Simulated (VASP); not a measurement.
A run of VASP 6.6.1 is set up as follows.

Contents of INCAR:

```
SYSTEM = NiPt
PREC = Accurate
ENCUT = 520
EDIFF = 1E-6
ISMEAR = 1
SIGMA = 0.1
LREAL = .FALSE.
LASPH = .TRUE.
NELM = 150
ALGO = Normal
ISIF = 2
LWAVE = .FALSE.
LCHARG = .FALSE.
ISPIN = 2
MAGMOM = 1 0
LORBIT = 11
LMAXMIX = 4
GGA = PS
IBRION = 2
NSW = 40
EDIFFG = -0.01
```

The input KPOINTS:

```
regular mesh
0
G
  9 8 8
  0 0 0
```

File POSCAR:

```
NiPt
1.0
    1.2270710700      0.7606042900      4.1751482800
   -1.3423410700      0.8861055900      4.1888492000
    0.0510523200     -1.6662208300      4.1856037300
Ni Pt
1 1
Direct
    0.9999891100      0.9981604900      0.0034652500
    0.5000108900      0.5018395100      0.4965347500
```

Potentials or basis: VASP PAW PBE potentials, release 64 (Ni, Pt).

Command:

```sh
$ cat potpaw_PBE.64/Ni/POTCAR potpaw_PBE.64/Pt/POTCAR > POTCAR
$ mpirun -np 1 vasp_std > vasp.out
```

**Question.** Predict the site moments.

**Answer.** Ni +0.75; Pt +0.24 μB.

**Question.** What does it give for the energy gained by relaxing?

**Answer.** 0.7 meV/atom.

Step by step:
| step | energy change (eV) | largest force (eV/Å) | pressure (GPa) |
| --- | --- | --- | --- |
| 1 | 0.0000 | 0.1512 | -3.00 |
| 2 | -0.0012 | 0.0250 | -3.27 |
| 3 | -0.0012 | 0.0250 | -3.33 |
| 4 | -0.0012 | 0.0207 | -3.07 |
| 5 | -0.0013 | 0.0041 | -3.25 |

Caveat: the PAW data sets were made with another functional, which shifts forces and pressure a little. The run has no spin-orbit coupling, so splittings on Pt are missing.

The PBEsol relaxation behind this (2 atoms in its input) took 22 min on one MPI rank of Intel Xeon Platinum 8375C (Ice Lake). The host was shared with other jobs, which can slow a run.
